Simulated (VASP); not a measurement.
# Sc2C (P-3m1) in VASP: notebook

Aim: see how the results for Sc2C move with the level of theory and the settings. Levels: LDA+U, r2SCAN, PBE. Tasks: single point.

All numbers are computed with VASP 6.6.1; they aren't measurements. Logs are shortened: lines on timing, memory, paths and dates and some standing lists are left out, and cuts for length are marked.

## 1. Starting point

Symmetry: P-3m1, No. 164, trigonal system. Conventional cell: a = 3.333 Å, b = 3.333 Å, c = 5.650 Å, α = 90.00°, β = 90.00°, γ = 120.00°. Around Sc (site symmetry 3m) lie 3 C at 2.28 Å. C (site symmetry -3m) has 6 Sc at 2.28 Å as nearest neighbours.

The cell comes from a database or a generator and needn't be the stable form of this composition.

## 2. Single point, LDA+U

INCAR

```
SYSTEM = Sc2C
PREC     = Accurate       ! precision mode
ENCUT    = 520            ! plane-wave cutoff, eV
EDIFF    = 1E-7           ! SCF threshold, eV
ISMEAR   = 1              ! smearing method
SIGMA    = 0.05           ! smearing width, eV
LREAL    = .False.        ! projectors in reciprocal space
LASPH    = .True.         ! aspherical terms in the spheres
NELM     = 150            ! most SCF steps
ALGO     = Normal         ! electronic algorithm
ISIF     = 2              ! what is computed and relaxed
LWAVE    = .False.        ! write WAVECAR
LCHARG   = .False.        ! write CHGCAR
LMAXMIX  = 4              ! l up to which the mixer works
LDAU     = .True.         ! DFT+U
LDAUTYPE = 2            
LDAUL    = 2 -1           ! shell
LDAUU    = 7 0            ! U, eV
LDAUJ    = 0 0          
LDAUPRINT= 1            
GGA      = CA             ! functional
NBANDS   = 20             ! bands
```

KPOINTS

```
Automatic mesh
0
Gamma
  9 9 5
  0 0 0
```

POSCAR

```
Sc2C
1.0
    3.3328371529      0.0000000000      0.0000000000
   -1.6664185764      2.8863216411      0.0000000000
    0.0000000000      0.0000000000      5.6498681600
Sc C
2 1
Direct
    0.3333333333      0.6666666667      0.2824363300
    0.6666666667      0.3333333333      0.7175636700
    0.0000000000      0.0000000000      0.5000000000
```

Potentials or basis: VASP PAW LDA potentials, release 64 (Sc_sv, C).

Run with:

```bash
$ cat potpaw_LDA.64/Sc_sv/POTCAR potpaw_LDA.64/C/POTCAR > POTCAR
$ mpirun -np 1 vasp_std > vasp.out
```

OUTCAR:

```text
SYSTEM = Sc2C
   PREC = Accurate
   ENCUT = 520
   EDIFF = 1E-7
   ISMEAR = 1
   LREAL = .False.
   LASPH = .True.
   NELM = 150
   ISIF = 2
   GGA = CA

 ion  position               nearest neighbor table
   1  0.333  0.667  0.282-   3 2.28   3 2.28   3 2.28   2 3.12   2 3.12   2 3.12
   2  0.667  0.333  0.718-   3 2.28   3 2.28   3 2.28   1 3.12   1 3.12   1 3.12
   3  0.000  0.000  0.500-   1 2.28   2 2.28   1 2.28   2 2.28   2 2.28   1 2.28

  LATTYP: Found a hexagonal cell.
 ALAT       =     3.3328371529
 C/A-ratio  =     1.6952127874

  Lattice vectors:

 A1 = (   3.3328371529,   0.0000000000,   0.0000000000)
 A2 = (  -1.6664185764,   2.8863216411,   0.0000000000)
 A3 = (   0.0000000000,   0.0000000000,   5.6498681600)

Analysis of symmetry for initial positions (statically):
=====================================================================
 Subroutine PRICEL returns:
 Original cell was already a primitive cell.

 Routine SETGRP: Setting up the symmetry group for a
 hexagonal supercell.

 Subroutine GETGRP returns: Found 12 space group operations
 (whereof 12 operations were pure point group operations)
 out of a pool of 24 trial point group operations.

The static configuration has the point symmetry D_3d.

Analysis of symmetry for dynamics (positions and initial velocities):
=====================================================================
 Subroutine PRICEL returns:
 Original cell was already a primitive cell.

 Routine SETGRP: Setting up the symmetry group for a
 hexagonal supercell.

 Subroutine GETGRP returns: Found 12 space group operations
 (whereof 12 operations were pure point group operations)
 out of a pool of 24 trial point group operations.

The dynamic configuration has the point symmetry D_3d.

 Subroutine INISYM returns: Found 12 space group operations
 (whereof 12 operations are pure point group operations),
 and found     1 'primitive' translations

----------------------------------------------------------------------------------------

                                     Primitive cell

  volume of cell :      54.3497

  direct lattice vectors                    reciprocal lattice vectors
     3.332837153  0.000000000  0.000000000     0.300044663  0.173230867  0.000000000
    -1.666418576  2.886321641  0.000000000     0.000000000  0.346461734  0.000000000
     0.000000000  0.000000000  5.649868160     0.000000000  0.000000000  0.176995281

  length of vectors
     3.332837153  3.332837153  5.649868160     0.346461734  0.346461734  0.176995281

  position of ions in fractional coordinates (direct lattice)
     0.333333333  0.666666667  0.282436330
     0.666666667  0.333333333  0.717563670
     0.000000000  0.000000000  0.500000000

  ion indices of the primitive-cell ions
   primitive index   ion index
                 1           1
                 2           2
                 3           3

----------------------------------------------------------------------------------------

 KPOINTS: Automatic mesh

Automatic generation of k-mesh.
[... 92 lines left out ...]
   angular momentum for each species LDAUL =     2   -1
   U (eV)           for each species LDAUU =   7.0  0.0
   J (eV)           for each species LDAUJ =   0.0  0.0
   GGA     = CA    functional components
   LHFCALC =     F    Hartree Fock is set to
   AEXX    =    0.0000 exact exchange contribution
   IVDW    =     0    specifies the selected vdW correction
   LEPSILON=     F    determine dielectric tensor
   LRPA    =     F    only Hartree local field effects (RPA)
 non-spin polarized calculation
 Methfessel and Paxton  Order N= 1 SIGMA  =   0.05
  energy-cutoff  :      520.00
  volume of cell :       54.35
 maximum number of plane-waves:      1485
 NGX is ok and might be reduce to    28
   NGX = 13   NGY = 13   NGZ = 21

atom =   1  type =  1  l = 2

 onsite density matrix

spin component  1

  0.0726 -0.0000 -0.0000  0.0337 -0.0000
 -0.0000  0.0856  0.0000  0.0000  0.0337
 -0.0000  0.0000  0.0429 -0.0000  0.0000
  0.0337  0.0000 -0.0000  0.0856  0.0000
 -0.0000  0.0337  0.0000  0.0000  0.0726

spin component  2

  0.0726 -0.0000 -0.0000  0.0337 -0.0000
 -0.0000  0.0856  0.0000  0.0000  0.0337
 -0.0000  0.0000  0.0429 -0.0000  0.0000
  0.0337  0.0000 -0.0000  0.0856  0.0000
 -0.0000  0.0337  0.0000  0.0000  0.0726

 occupancies and eigenvectors

  o =  0.0429  v = -0.0000 -0.0000 -1.0000  0.0000  0.0000  0.0000  0.0000  0.0000  0.0000  0.0000      0.0000  0.0000  0.0000  0.0000  0.0000  0.0000  0.0000  0.0000  0.0000  0.0000
  o =  0.0429  v =  0.0000  0.0000  0.0000  0.0000  0.0000 -0.0000 -0.0000 -1.0000  0.0000  0.0000      0.0000  0.0000  0.0000  0.0000  0.0000  0.0000  0.0000  0.0000  0.0000  0.0000
  o =  0.0448  v = -0.6056 -0.3941  0.0000  0.4999  0.4775  0.0000  0.0000  0.0000  0.0000  0.0000      0.0000  0.0000  0.0000  0.0000  0.0000  0.0000  0.0000  0.0000  0.0000  0.0000
  o =  0.0448  v =  0.0000  0.0000  0.0000  0.0000  0.0000 -0.6056 -0.3941  0.0000  0.4999  0.4775      0.0000  0.0000  0.0000  0.0000  0.0000  0.0000  0.0000  0.0000  0.0000  0.0000
  o =  0.0448  v =  0.0000  0.0000  0.0000  0.0000  0.0000 -0.4775  0.4999  0.0000  0.3941 -0.6056      0.0000  0.0000  0.0000  0.0000  0.0000  0.0000  0.0000  0.0000  0.0000  0.0000
  o =  0.0448  v = -0.4775  0.4999  0.0000  0.3941 -0.6056  0.0000  0.0000  0.0000  0.0000  0.0000      0.0000  0.0000  0.0000  0.0000  0.0000  0.0000  0.0000  0.0000  0.0000  0.0000
  o =  0.1134  v =  0.0000  0.0000  0.0000  0.0000  0.0000 -0.4999  0.4775  0.0000 -0.6056  0.3941      0.0000  0.0000  0.0000  0.0000  0.0000  0.0000  0.0000  0.0000  0.0000  0.0000
  o =  0.1134  v = -0.4999  0.4775  0.0000 -0.6056  0.3941  0.0000  0.0000  0.0000  0.0000  0.0000      0.0000  0.0000  0.0000  0.0000  0.0000  0.0000  0.0000  0.0000  0.0000  0.0000
  o =  0.1134  v =  0.3941  0.6056 -0.0000  0.4775  0.4999  0.0000  0.0000  0.0000  0.0000  0.0000      0.0000  0.0000  0.0000  0.0000  0.0000  0.0000  0.0000  0.0000  0.0000  0.0000
  o =  0.1134  v =  0.0000  0.0000  0.0000  0.0000  0.0000  0.3941  0.6056 -0.0000  0.4775  0.4999      0.0000  0.0000  0.0000  0.0000  0.0000  0.0000  0.0000  0.0000  0.0000  0.0000

atom =   2  type =  1  l = 2

 onsite density matrix

spin component  1

  0.0726 -0.0000 -0.0000  0.0337 -0.0000
 -0.0000  0.0856  0.0000  0.0000  0.0337
 -0.0000  0.0000  0.0429 -0.0000  0.0000
  0.0337  0.0000 -0.0000  0.0856  0.0000
 -0.0000  0.0337  0.0000  0.0000  0.0726

spin component  2

  0.0726 -0.0000 -0.0000  0.0337 -0.0000
 -0.0000  0.0856  0.0000  0.0000  0.0337
 -0.0000  0.0000  0.0429 -0.0000  0.0000
  0.0337  0.0000 -0.0000  0.0856  0.0000
 -0.0000  0.0337  0.0000  0.0000  0.0726

 occupancies and eigenvectors

  o =  0.0429  v = -0.0000 -0.0000 -1.0000  0.0000  0.0000  0.0000  0.0000  0.0000  0.0000  0.0000      0.0000  0.0000  0.0000  0.0000  0.0000  0.0000  0.0000  0.0000  0.0000  0.0000
  o =  0.0429  v =  0.0000  0.0000  0.0000  0.0000  0.0000 -0.0000 -0.0000 -1.0000  0.0000  0.0000      0.0000  0.0000  0.0000  0.0000  0.0000  0.0000  0.0000  0.0000  0.0000  0.0000
  o =  0.0448  v = -0.6056 -0.3941  0.0000  0.4999  0.4775  0.0000  0.0000  0.0000  0.0000  0.0000      0.0000  0.0000  0.0000  0.0000  0.0000  0.0000  0.0000  0.0000  0.0000  0.0000
  o =  0.0448  v =  0.0000  0.0000  0.0000  0.0000  0.0000 -0.6056 -0.3941  0.0000  0.4999  0.4775      0.0000  0.0000  0.0000  0.0000  0.0000  0.0000  0.0000  0.0000  0.0000  0.0000
  o =  0.0448  v =  0.0000  0.0000  0.0000  0.0000  0.0000 -0.4775  0.4999  0.0000  0.3941 -0.6056      0.0000  0.0000  0.0000  0.0000  0.0000  0.0000  0.0000  0.0000  0.0000  0.0000
  o =  0.0448  v = -0.4775  0.4999  0.0000  0.3941 -0.6056  0.0000  0.0000  0.0000  0.0000  0.0000      0.0000  0.0000  0.0000  0.0000  0.0000  0.0000  0.0000  0.0000  0.0000  0.0000
  o =  0.1134  v =  0.0000  0.0000  0.0000  0.0000  0.0000 -0.4999  0.4775  0.0000 -0.6056  0.3941      0.0000  0.0000  0.0000  0.0000  0.0000  0.0000  0.0000  0.0000  0.0000  0.0000
  o =  0.1134  v = -0.4999  0.4775  0.0000 -0.6056  0.3941  0.0000  0.0000  0.0000  0.0000  0.0000      0.0000  0.0000  0.0000  0.0000  0.0000  0.0000  0.0000  0.0000  0.0000  0.0000
  o =  0.1134  v =  0.3941  0.6056 -0.0000  0.4775  0.4999  0.0000  0.0000  0.0000  0.0000  0.0000      0.0000  0.0000  0.0000  0.0000  0.0000  0.0000  0.0000  0.0000  0.0000  0.0000
  o =  0.1134  v =  0.0000  0.0000  0.0000  0.0000  0.0000  0.3941  0.6056 -0.0000  0.4775  0.4999      0.0000  0.0000  0.0000  0.0000  0.0000  0.0000  0.0000  0.0000  0.0000  0.0000

 number of electron      26.0000000 magnetization

 Free energy of the ion-electron system (eV)
  ---------------------------------------------------
  ext. energy  EPLUGINS =         0.00000000
  ---------------------------------------------------
  free energy    TOTEN  =       -19.21314739 eV

  energy without entropy =      -19.21291555  energy(sigma->0) =      -19.21307011

 E-fermi :   4.6249     XC(G=0): -10.5283

 val. band max:        4.6130762227   @ k =   0.4444   0.1111   0.2000
 cond. band min:       4.6414547710   @ k =   0.4444  -0.0000   0.2000
 fundamental gap:      0.0283785483
 Fermi energy:         4.6249181504

 k-point     1 :       0.0000    0.0000    0.0000
  band No.  band energies     occupation
      1     -45.7922      2.00000
      2     -45.7320      2.00000
      3     -24.8891      2.00000
      4     -24.5749      2.00000
      5     -24.5749      2.00000
      6     -24.5277      2.00000
[... 541 lines left out ...]
     19       9.1832      0.00000
     20       9.7770      0.00000

 [... further k-points ...]

------------------------ aborting loop because EDIFF is reached ----------------------------------------

  FORCE on cell =-STRESS in cart. coord.  units (eV):
  Direction    XX          YY          ZZ          XY          YZ          ZX
  --------------------------------------------------------------------------------------
  -------------------------------------------------------------------------------------
  Total        3.2375064      3.2375064      1.9465309      0.0000000      0.0000000      0.0000000
  in kB       95.4386044     95.4386044     57.3818769      0.0000000      0.0000000      0.0000000
  external PRESSURE =      82.7530286 kB  Pullay stress =       0.0000000 kB

 VOLUME and BASIS-vectors are now :
 -----------------------------------------------------------------------------
  energy-cutoff  :      520.00
  volume of cell :       54.35
      direct lattice vectors                 reciprocal lattice vectors
     3.332837153  0.000000000  0.000000000     0.300044663  0.173230867  0.000000000
    -1.666418576  2.886321641  0.000000000     0.000000000  0.346461734  0.000000000
     0.000000000  0.000000000  5.649868160     0.000000000  0.000000000  0.176995281

 POSITION                                       TOTAL-FORCE (eV/Angst)
 -----------------------------------------------------------------------------------
     -0.00000      1.92421      1.59573         0.000000      0.000000     -1.052423
      1.66642      0.96211      4.05414        -0.000000     -0.000000      1.052423
      0.00000      0.00000      2.82493         0.000000      0.000000     -0.000000
 -----------------------------------------------------------------------------------
    total drift:                                0.000000     -0.000000      0.000000

  FREE ENERGIE OF THE ION-ELECTRON SYSTEM (eV)
  ---------------------------------------------------
  free  energy   TOTEN  =       -19.2131473856 eV

  energy  without entropy=      -19.2129155531  energy(sigma->0) =      -19.21307011
```

Wall time 43 s (1 thread of Intel Xeon 6975P-C (Granite Rapids), shared host); peak memory 0.18 GiB.

What came out:

- Free energy: -19.2131 eV
- Pressure: 8.3 GPa
- Largest force: 1.052 eV/Å
- Band gap on the k mesh: none (metal or under the smearing width)

Forces on the atoms (eV/Å):
```
Sc   0.000  0.000 -1.052
Sc   0.000  0.000  1.052
C    0.000  0.000  0.000
```

Stress tensor (GPa, compression positive):
```
9.54 0.00 0.00
0.00 9.54 0.00
0.00 0.00 5.74
```

Eigenvalues of the final occupation matrices:
```csv
site,spin,trace,eigenvalues
site 1 d,1,0.36,0.04 0.04 0.04 0.11 0.11
site 1 d,2,0.36,0.04 0.04 0.04 0.11 0.11
site 2 d,1,0.36,0.04 0.04 0.04 0.11 0.11
site 2 d,2,0.36,0.04 0.04 0.04 0.11 0.11
```

Caveat: U without spin polarisation on a metal has little footing; the U is typed as a test and isn't derived for this compound; forces of over 1 eV/Å show positions far from the minimum, so gaps and moduli don't describe the material at rest.

[end of part 1 of 2]
